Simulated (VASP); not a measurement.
# In2Ag (I4/mcm) in VASP: notebook

Runs on In2Ag. Level: PBEsol. Tasks: single point.

Program: VASP 6.6.1. These are calculated values, not measurements. Logs are shortened: lines on timing, memory, paths and dates and some standing lists are left out, and cuts for length are marked.

### 1 The cell of the first run

Symmetry: I4/mcm, No. 140, tetragonal system. The conventional cell has a = 6.761 Å, b = 6.761 Å, c = 5.636 Å, α = 90.00°, β = 90.00°, γ = 90.00°. In (site symmetry m2m) has 4 Ag at 2.92 Å and 11 In at 2.97 to 3.62 Å within 3.8 Å. Ag (site symmetry 422) has 2 Ag at 2.82 Å and 8 In at 2.92 Å within 3.7 Å.

### 2 Single point, PBEsol

File INCAR:

```
PREC = Accurate
ENCUT = 520
EDIFF = 1E-6
ISMEAR = 0
SIGMA = 0.1
LREAL = False
LASPH = True
NELM = 60
ALGO = Fast
ISIF = 2
LWAVE = False
LCHARG = False
GGA = PS
NBANDS = 46
```

File KPOINTS:

```
Automatic mesh
0
Gamma
  8 8 8
```

File POSCAR:

```
In2Ag
1.0
   -3.3802766312      3.3802766312      2.8179937565
    3.3802766312     -3.3802766312      2.8179937565
    3.3802766312      3.3802766312     -2.8179937565
In Ag
4 2
Direct
    0.1550641618      0.6550641618      0.8101283237
    0.6550641618      0.8449358382      0.5000000000
    0.8449358382      0.3449358382      0.1898716763
    0.3449358382      0.1550641618      0.5000000000
    0.7500000000      0.7500000000      0.0000000000
    0.2500000000      0.2500000000      0.0000000000
```

Potentials or basis: VASP PAW PBE potentials, release 64 (In_d, Ag).

The run is started by

```bash
cat potpaw_PBE.64/In_d/POTCAR potpaw_PBE.64/Ag/POTCAR > POTCAR
mpirun -np 1 vasp_std > vasp.out
```

OUTCAR:

```text
PREC = Accurate
   ENCUT = 520
   EDIFF = 1E-6
   ISMEAR = 0
   LREAL = False
   LASPH = True
   NELM = 60
   ISIF = 2
   GGA = PS

 ion  position               nearest neighbor table
   1  0.155  0.655  0.810-   5 2.92   6 2.92   5 2.92   6 2.92   3 2.97   3 3.35   3 3.35   2 3.51
                             4 3.51   4 3.51   2 3.51   2 3.62   4 3.62   4 3.62   2 3.62
   2  0.655  0.845  0.500-   6 2.92   5 2.92   5 2.92   6 2.92   4 2.97   4 3.35   4 3.35   1 3.51
                             3 3.51   1 3.51   3 3.51   1 3.62   3 3.62   3 3.62   1 3.62
   3  0.845  0.345  0.190-   5 2.92   6 2.92   5 2.92   6 2.92   1 2.97   1 3.35   1 3.35   4 3.51
                             2 3.51   2 3.51   4 3.51   4 3.62   2 3.62   4 3.62   2 3.62
   4  0.345  0.155  0.500-   5 2.92   6 2.92   6 2.92   5 2.92   2 2.97   2 3.35   2 3.35   1 3.51
                             3 3.51   1 3.51   3 3.51   1 3.62   3 3.62   1 3.62   3 3.62
   5  0.750  0.750  0.000-   6 2.82   6 2.82   1 2.92   3 2.92   1 2.92   3 2.92   2 2.92   4 2.92
                             4 2.92   2 2.92
   6  0.250  0.250  0.000-   5 2.82   5 2.82   1 2.92   3 2.92   1 2.92   3 2.92   4 2.92   4 2.92
                             2 2.92   2 2.92

  LATTYP: Found a body centered tetragonal cell.
 ALAT       =     6.7605532624
 C/A-ratio  =     0.8336577340

  Lattice vectors:

 A1 = (  -3.3802766312,   3.3802766312,   2.8179937565)
 A2 = (   3.3802766312,  -3.3802766312,   2.8179937565)
 A3 = (   3.3802766312,   3.3802766312,  -2.8179937565)

Analysis of symmetry for initial positions (statically):
=====================================================================
 Subroutine PRICEL returns:
 Original cell was already a primitive cell.

 Routine SETGRP: Setting up the symmetry group for a
 body centered tetragonal supercell.

 Subroutine GETGRP returns: Found 16 space group operations
 (whereof  8 operations were pure point group operations)
 out of a pool of 16 trial point group operations.

The static configuration has the point symmetry C_4h.
 The point group associated with its full space group is D_4h.

Analysis of symmetry for dynamics (positions and initial velocities):
=====================================================================
 Subroutine PRICEL returns:
 Original cell was already a primitive cell.

 Routine SETGRP: Setting up the symmetry group for a
 body centered tetragonal supercell.

 Subroutine GETGRP returns: Found 16 space group operations
 (whereof  8 operations were pure point group operations)
 out of a pool of 16 trial point group operations.

The dynamic configuration has the point symmetry C_4h.
 The point group associated with its full space group is D_4h.

 Subroutine INISYM returns: Found 16 space group operations
 (whereof  8 operations are pure point group operations),
 and found     1 'primitive' translations

----------------------------------------------------------------------------------------

                                     Primitive cell

  volume of cell :     128.7966

  direct lattice vectors                    reciprocal lattice vectors
    -3.380276631  3.380276631  2.817993756     0.000000000  0.147916888  0.177431195
     3.380276631 -3.380276631  2.817993756     0.147916888  0.000000000  0.177431195
     3.380276631  3.380276631 -2.817993756     0.147916888  0.147916888  0.000000000

  length of vectors
     5.549200755  5.549200755  5.549200755     0.231000508  0.231000508  0.209186069

  position of ions in fractional coordinates (direct lattice)
     0.155064162  0.655064162  0.810128324
     0.655064162  0.844935838  0.500000000
     0.844935838  0.344935838  0.189871676
     0.344935838  0.155064162  0.500000000
     0.750000000  0.750000000  0.000000000
     0.250000000  0.250000000  0.000000000

  ion indices of the primitive-cell ions
   primitive index   ion index
                 1           1
                 2           2
                 3           3
                 4           4
                 5           5
                 6           6

----------------------------------------------------------------------------------------

 KPOINTS: Automatic mesh

Automatic generation of k-mesh.
 Grid dimensions read from file:
 generate k-points for:    8    8    8

 Generating k-lattice:

  Cartesian coordinates                     Fractional coordinates (reciprocal lattice)
     0.000000000  0.018489611  0.022178899     0.125000000  0.000000000 -0.000000000
     0.018489611  0.000000000  0.022178899     0.000000000  0.125000000 -0.000000000
     0.018489611  0.018489611  0.000000000     0.000000000  0.000000000  0.125000000

  Length of vectors
     0.028875064  0.028875064  0.026148259

  Shift w.r.t. Gamma in fractional coordinates (k-lattice)
     0.000000000  0.000000000  0.000000000

 Subroutine IBZKPT returns following result:
 ===========================================

 Found     59 irreducible k-points:

 Following reciprocal coordinates:
            Coordinates               Weight
  0.000000  0.000000  0.000000      1.000000
  0.125000  0.000000 -0.000000      8.000000
  0.250000  0.000000 -0.000000      8.000000
  0.375000  0.000000 -0.000000      8.000000
  0.500000  0.000000 -0.000000      4.000000
  0.125000  0.125000 -0.000000      8.000000
[... 16 lines left out ...]
  0.250000  0.125000  0.125000     16.000000
  0.375000  0.125000  0.125000      8.000000
 [... further k-points ...]
   k-points           NKPTS =     59   k-points in BZ     NKDIM =     59   number of bands    NBANDS=     46
   number of dos      NEDOS =    301   number of ions     NIONS =      6
   total plane-waves  NPLWV =  74088
   dimension x,y,z NGX =    42 NGY =   42 NGZ =   42
   dimension x,y,z NGXF=    84 NGYF=   84 NGZF=   84
   ions per type =               4   2
   NGX,Y,Z   is equivalent  to a cutoff of  12.58, 12.58, 12.58 a.u.
   NGXF,Y,Z  is equivalent  to a cutoff of  25.17, 25.17, 25.17 a.u.
 SYSTEM =  unknown system
   PREC   = accura    normal or accurate (medium, high low for compatibility)
   ISTART =      0    job   : 0-new  1-cont  2-samecut
   ICHARG =      2    charge: 1-file 2-atom 10-const
   ISPIN  =      1    spin polarized calculation?
   LNONCOLLINEAR =      F non collinear calculations
   LSORBIT =      F    spin-orbit coupling
   LASPH  =      T    aspherical Exc in radial PAW
   ENCUT  =  520.0 eV  38.22 Ry    6.18 a.u.  10.32 10.32 10.32*2*pi/ulx,y,z
   NELM   =     60;   NELMIN=  2; NELMDL= -5     # of ELM steps
   EDIFF  = 0.1E-05   stopping-criterion for ELM
   LREAL  =      F    real-space projection
   EDIFFG = 0.1E-04   stopping-criterion for IOM
   NSW    =      0    number of steps for IOM
   IBRION =     -1    ionic relax: 0-MD 1-quasi-New 2-CG
   NFREE  =      0    steps in history (QN), initial steepest desc. (CG)
   ISIF   =      2    stress and relaxation
   ISYM   =      2    0-nonsym 1-usesym 2-fastsym
   POTIM  = 0.5000    time-step for ionic-motion
   TEBEG  =    0.0;   TEEND  =   0.0 temperature during run
   PSTRESS=    0.0 pullay stress
   NELECT =      74.0000    total number of electrons
   NUPDOWN=      -1.0000    fix difference up-down
   EMIN   =  10.00;   EMAX   =-10.00  energy-range for DOS
   EFERMI =   0.00;   METHOD = LEGACY
   ISMEAR =     0;   SIGMA  =   0.10  broadening in eV -4-tet -1-fermi 0-gaus
   EFERMI_NEDOS =   21; number of points for ismear=-14 and -15
   IALGO  =     68    algorithm
   IMIX   =      4    mixing-type and parameters
     AMIX     =   0.40;   BMIX     =  1.00
     AMIX_MAG =   1.60;   BMIX_MAG =  1.00
  volume/ion in A,a.u.               =      21.47       144.86
  Fermi-wavevector in a.u.,A,eV,Ry     =   1.360976  2.571872 25.201480  1.852257
  Thomas-Fermi vector in A             =   2.487592
   LORBIT       =      0    0 simple, 1 ext, 2 COOP (PROOUT), +10 PAW based schemes
   GGA     = PS    functional components
   LHFCALC =     F    Hartree Fock is set to
   AEXX    =    0.0000 exact exchange contribution
   IVDW    =     0    specifies the selected vdW correction
   LEPSILON=     F    determine dielectric tensor
   LRPA    =     F    only Hartree local field effects (RPA)
 non-spin polarized calculation
 RMM-DIIS sequential band-by-band and
 Gauss-broadening in eV      SIGMA  =   0.10
  energy-cutoff  :      520.00
  volume of cell :      128.80
 maximum number of plane-waves:      3507
 NGX is ok and might be reduce to    42
   NGX = 21   NGY = 21   NGZ = 21

 number of electron      73.9999968 magnetization

 Free energy of the ion-electron system (eV)
  ---------------------------------------------------
  ext. energy  EPLUGINS =         0.00000000
  ---------------------------------------------------
  free energy    TOTEN  =       -18.85553864 eV

  energy without entropy =      -18.84047018  energy(sigma->0) =      -18.84800441

 E-fermi :   8.5208     XC(G=0): -11.2840

 val. band max:        8.5183639633   @ k =  -0.1250  -0.2500   0.1250
 cond. band min:       8.5246499109   @ k =   0.3750   0.3750  -0.0000
 fundamental gap:      0.0062859476
 Fermi energy:         8.5207967785

 k-point     1 :       0.0000    0.0000    0.0000
  band No.  band energies     occupation
      1      -6.1291      2.00000
      2      -6.1155      2.00000
      3      -6.0827      2.00000
      4      -6.0734      2.00000
      5      -6.0734      2.00000
      6      -6.0431      2.00000
[... 38 lines left out ...]
     45      14.2064      0.00000
     46      14.3212      0.00000

 k-point     2 :       0.1250    0.0000   -0.0000
  band No.  band energies     occupation
      1      -6.1299      2.00000
      2      -6.1146      2.00000
      3      -6.0997      2.00000
      4      -6.0777      2.00000
      5      -6.0584      2.00000
      6      -6.0566      2.00000
[... 38 lines left out ...]
     45      14.1180      0.00000
     46      14.4451      0.00000

 k-point     3 :       0.2500    0.0000   -0.0000
  band No.  band energies     occupation
      1      -6.1450      2.00000
      2      -6.1257      2.00000
      3      -6.1147      2.00000
      4      -6.0717      2.00000
      5      -6.0396      2.00000
      6      -6.0347      2.00000
[... 1018 lines left out ...]
     45      13.9029      0.00000
     46      14.2641      0.00000

 k-point    24 :       0.3750    0.1250    0.1250
  band No.  band energies     occupation
      1      -6.1454      2.00000
      2      -6.1454      2.00000
      3      -6.0960      2.00000
      4      -6.0960      2.00000
      5      -6.0486      2.00000
      6      -6.0486      2.00000
[... 38 lines left out ...]
     45      13.7961      0.00000
     46      13.7961      0.00000

 [... further k-points ...]

------------------------ aborting loop because EDIFF is reached ----------------------------------------

  FORCE on cell =-STRESS in cart. coord.  units (eV):
  Direction    XX          YY          ZZ          XY          YZ          ZX
  --------------------------------------------------------------------------------------
  -------------------------------------------------------------------------------------
  Total        0.9029947      0.9029947      0.8448803      0.0000000      0.0000000      0.0000000
  in kB       11.2328845     11.2328845     10.5099650      0.0000000      0.0000000      0.0000000
  external PRESSURE =      10.9919114 kB  Pullay stress =       0.0000000 kB

 VOLUME and BASIS-vectors are now :
 -----------------------------------------------------------------------------
  energy-cutoff  :      520.00
  volume of cell :      128.80
      direct lattice vectors                 reciprocal lattice vectors
    -3.380276631  3.380276631  2.817993756     0.000000000  0.147916888  0.177431195
     3.380276631 -3.380276631  2.817993756     0.147916888  0.000000000  0.177431195
     3.380276631  3.380276631 -2.817993756     0.147916888  0.147916888  0.000000000

 POSITION                                       TOTAL-FORCE (eV/Angst)
 -----------------------------------------------------------------------------------
      4.42860      1.04832     -0.00000         0.001882      0.001882     -0.000000
      2.33196      1.04832      2.81799        -0.001882      0.001882     -0.000000
     -1.04832      2.33196      2.81799        -0.001882     -0.001882      0.000000
      1.04832      2.33196      0.00000         0.001882     -0.001882      0.000000
      0.00000      0.00000      4.22699         0.000000     -0.000000      0.000000
      0.00000      0.00000      1.40900         0.000000     -0.000000      0.000000
 -----------------------------------------------------------------------------------
    total drift:                               -0.000000      0.000000      0.000000

  FREE ENERGIE OF THE ION-ELECTRON SYSTEM (eV)
  ---------------------------------------------------
  free  energy   TOTEN  =       -18.8555386397 eV

  energy  without entropy=      -18.8404701792  energy(sigma->0) =      -18.84800441
```

It took 5.8 min on 1 thread of Intel Xeon 6975P-C (Granite Rapids), shared host; peak memory 0.44 GiB.

Results:

* Free energy: -18.8555 eV
* Pressure: 1.1 GPa
* Band gap on the k mesh: zero (bands 37 and 38 overlap by 2.97 eV)

Forces on the atoms (eV/Å):
```
In   0.002  0.002  0.000
In  -0.002  0.002  0.000
In  -0.002 -0.002  0.000
In   0.002 -0.002  0.000
Ag   0.000  0.000  0.000
Ag   0.000  0.000  0.000
```

Caveat: the PAW data sets were made with another functional, which shifts forces and pressure a little; spin-orbit coupling is left out, which moves the levels of the heavy elements.

### 3 Single point, PBEsol

This run uses another cell than the first one, of 21.77 Å³/atom.

File INCAR:

```
ALGO = Fast
EDIFF = 1E-6
ENCUT = 520
GGA = PS
ISIF = 2
ISMEAR = 0
LASPH = T
LCHARG = F
LREAL = F
LWAVE = F
NBANDS = 46
NELM = 100
PREC = Accurate
SIGMA = 0.1
```

File KPOINTS:

```
k-points
0
Gamma
  8 8 8
```

File POSCAR:

```
In2Ag
1.0
   -3.3952494573      3.3952494573      2.8332695160
    3.3952494573     -3.3952494573      2.8332695160
    3.3952494573      3.3952494573     -2.8332695160
In Ag
4 2
Direct
    0.1552403956      0.6552403956      0.8104807911
    0.6552403956      0.8447596044      0.5000000000
    0.8447596044      0.3447596044      0.1895192089
    0.3447596044      0.1552403956      0.5000000000
    0.7500000000      0.7500000000      0.0000000000
    0.2500000000      0.2500000000      0.0000000000
```

Potentials or basis: VASP PAW PBE potentials, release 64 (In_d, Ag).

The run is started by

```bash
cat potpaw_PBE.64/In_d/POTCAR potpaw_PBE.64/Ag/POTCAR > POTCAR
mpirun -np 1 vasp_std > vasp.out
```

OUTCAR:

```text
EDIFF = 1E-6
   ENCUT = 520
   GGA = PS
   ISIF = 2
   ISMEAR = 0
   LASPH = T
   LREAL = F
   NELM = 100
   PREC = Accurate

 ion  position               nearest neighbor table
   1  0.155  0.655  0.810-   5 2.93   6 2.93   5 2.93   6 2.93   3 2.98   3 3.37   3 3.37   4 3.53
                             2 3.53   2 3.53   4 3.53   4 3.63   2 3.63   2 3.63   4 3.63
   2  0.655  0.845  0.500-   6 2.93   5 2.93   5 2.93   6 2.93   4 2.98   4 3.37   4 3.37   3 3.53
                             1 3.53   1 3.53   3 3.53   1 3.63   3 3.63   1 3.63   3 3.63
   3  0.845  0.345  0.190-   5 2.93   6 2.93   5 2.93   6 2.93   1 2.98   1 3.37   1 3.37   2 3.53
                             4 3.53   4 3.53   2 3.53   4 3.63   2 3.63   4 3.63   2 3.63
   4  0.345  0.155  0.500-   5 2.93   6 2.93   6 2.93   5 2.93   2 2.98   2 3.37   2 3.37   3 3.53
                             1 3.53   1 3.53   3 3.53   1 3.63   3 3.63   3 3.63   1 3.63
   5  0.750  0.750  0.000-   6 2.83   6 2.83   4 2.93   2 2.93   4 2.93   2 2.93   1 2.93   3 2.93
                             3 2.93   1 2.93
   6  0.250  0.250  0.000-   5 2.83   5 2.83   2 2.93   4 2.93   2 2.93   4 2.93   3 2.93   1 2.93
                             1 2.93   3 2.93

  LATTYP: Found a body centered tetragonal cell.
 ALAT       =     6.7904989146
 C/A-ratio  =     0.8344805151

[... 200 lines left out ...]
  band No.  band energies     occupation
      1      -6.2832      2.00000
      2      -6.2712      2.00000
      3      -6.2402      2.00000
      4      -6.2299      2.00000
      5      -6.2299      2.00000
      6      -6.2005      2.00000
[... 1165 lines left out ...]
     45      13.5515      0.00000
     46      13.5515      0.00000

 [... further k-points ...]

------------------------ aborting loop because EDIFF is reached ----------------------------------------

  FORCE on cell =-STRESS in cart. coord.  units (eV):
  Direction    XX          YY          ZZ          XY          YZ          ZX
  --------------------------------------------------------------------------------------
  -------------------------------------------------------------------------------------
  Total       -0.3247467     -0.3247467     -0.3406269      0.0000000      0.0000000      0.0000000
  in kB       -3.9825758     -3.9825758     -4.1773254      0.0000000      0.0000000      0.0000000
  external PRESSURE =      -4.0474923 kB  Pullay stress =       0.0000000 kB

 VOLUME and BASIS-vectors are now :
 -----------------------------------------------------------------------------
  energy-cutoff  :      520.00
  volume of cell :      130.64
      direct lattice vectors                 reciprocal lattice vectors
    -3.395249457  3.395249457  2.833269516     0.000000000  0.147264584  0.176474563
     3.395249457 -3.395249457  2.833269516     0.147264584  0.000000000  0.176474563
     3.395249457  3.395249457 -2.833269516     0.147264584  0.147264584  0.000000000

 POSITION                                       TOTAL-FORCE (eV/Angst)
 -----------------------------------------------------------------------------------
      4.44941      1.05416      0.00000         0.002196      0.002196      0.000000
      2.34109      1.05416      2.83327        -0.002196      0.002196     -0.000000
     -1.05416      2.34109      2.83327        -0.002196     -0.002196      0.000000
      1.05416      2.34109      0.00000         0.002196     -0.002196     -0.000000
      0.00000      0.00000      4.24990        -0.000000      0.000000      0.000000
      0.00000      0.00000      1.41663        -0.000000      0.000000      0.000000
 -----------------------------------------------------------------------------------
    total drift:                                0.000000      0.000000     -0.000000

  FREE ENERGIE OF THE ION-ELECTRON SYSTEM (eV)
  ---------------------------------------------------
  free  energy   TOTEN  =       -18.8619156576 eV

  energy  without entropy=      -18.8468446053  energy(sigma->0) =      -18.85438013
```

OSZICAR:

```text
N       E                     dE             d eps       ncg     rms          rms(c)
DAV:   1     0.797063164485E+03    0.79706E+03   -0.34846E+04  5446   0.221E+03
DAV:   2     0.822067294782E+02   -0.71486E+03   -0.69181E+03  5440   0.561E+02
DAV:   3    -0.157684899508E+02   -0.97975E+02   -0.95310E+02  5794   0.212E+02
DAV:   4    -0.201300272525E+02   -0.43615E+01   -0.43382E+01  6354   0.478E+01
[... 12 lines left out ...]
RMM:  17    -0.188619367327E+02   -0.18211E-04   -0.65979E-05  6654   0.540E-02    0.730E-02
RMM:  18    -0.188619370370E+02   -0.30432E-06   -0.27139E-05  8510   0.268E-02    0.682E-02
RMM:  19    -0.188619353262E+02    0.17109E-05   -0.43418E-06  4554   0.110E-02    0.647E-02
RMM:  20    -0.188619162951E+02    0.19031E-04   -0.15304E-05  7006   0.266E-02    0.438E-02
RMM:  21    -0.188619156576E+02    0.63750E-06   -0.15618E-06  3206   0.665E-03
   1 F= -.18861916E+02 E0= -.18854380E+02  d E =-.150711E-01
```

Run time: 5.9 min. Hardware: 1 thread of Intel Xeon 6975P-C (Granite Rapids), shared host; peak memory 0.44 GiB.

What came out:

```yaml
Free_energy: -18.8619 eV
Pressure: -0.4 GPa
Largest_force: 0.003 eV/Å
Band_gap_on_the_k_mesh: zero (bands 37 and 38 overlap by 2.91 eV)
```

Forces on the atoms (eV/Å):
```
In   0.002  0.002  0.000
In  -0.002  0.002  0.000
In  -0.002 -0.002  0.000
In   0.002 -0.002  0.000
Ag   0.000  0.000  0.000
Ag   0.000  0.000  0.000
```

Levels at points of the mesh, in eV from the Fermi level:
```csv
k point,band 35,band 36,band 37,band 38,band 39,band 40
"(0.00, 0.00, 0.00)",-1.33,-0.97,-0.60,-0.60,-0.42,0.20
"(0.50, 0.00, 0.00)",-2.78,-2.78,0.45,0.45,2.91,2.91
"(0.50, 0.50, 0.00)",-2.18,-0.79,-0.75,-0.47,0.69,1.13
"(0.50, 0.50, 0.50)",-4.08,-2.23,1.86,2.33,3.44,3.44
```

Caveat: the PAW data sets were made with another functional, which shifts forces and pressure a little; spin-orbit coupling is left out, which moves the levels of the heavy elements.
